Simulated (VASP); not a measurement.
ZnPt, 2 atoms in the cell. The structure is tetragonal, space group P4/mmm (No. 123). Conventional cell: a = 2.864 Å, b = 2.864 Å, c = 3.510 Å, α = 90.00°, β = 90.00°, γ = 90.00°. Zn (site symmetry 4/mmm) has 8 Pt at 2.68 Å and 4 Zn at 2.86 Å as nearest neighbours. Pt (site symmetry 4/mmm) is surrounded by 8 Zn at 2.68 Å and 4 Pt at 2.86 Å. 

* Program: VASP 6.6.1
* Task: electric field gradients
* Functional: PBE
* Potentials or basis: VASP PAW PBE potentials, release 64 (Zn, Pt)
* Cutoff: 520 eV
* k mesh: 14 × 14 × 12
* Occupations: fermi-dirac, width 0.03 eV
* Spin: no spin polarisation
* Dipole correction: no
* Further INCAR settings: ALGO = Fast; EDIFF = 1e-08; NBANDS = 18

Potentials or basis: VASP PAW PBE potentials, release 64 (Zn, Pt).

Launch:

```sh
$ cat potpaw_PBE.64/Zn/POTCAR potpaw_PBE.64/Pt/POTCAR > POTCAR
$ mpirun -np 1 vasp_std > vasp.out
```

Hardware: 1 thread of Intel(R) Xeon(R) 6975P-C (Granite Rapids), with other jobs on the host.

Estimate the wall time of this run.

Wall time 48 s on 1 thread of Intel(R) Xeon(R) 6975P-C (Granite Rapids), with other jobs on the host, peak memory 0.25 GiB. Counts: scf iterations 17, k points 252.
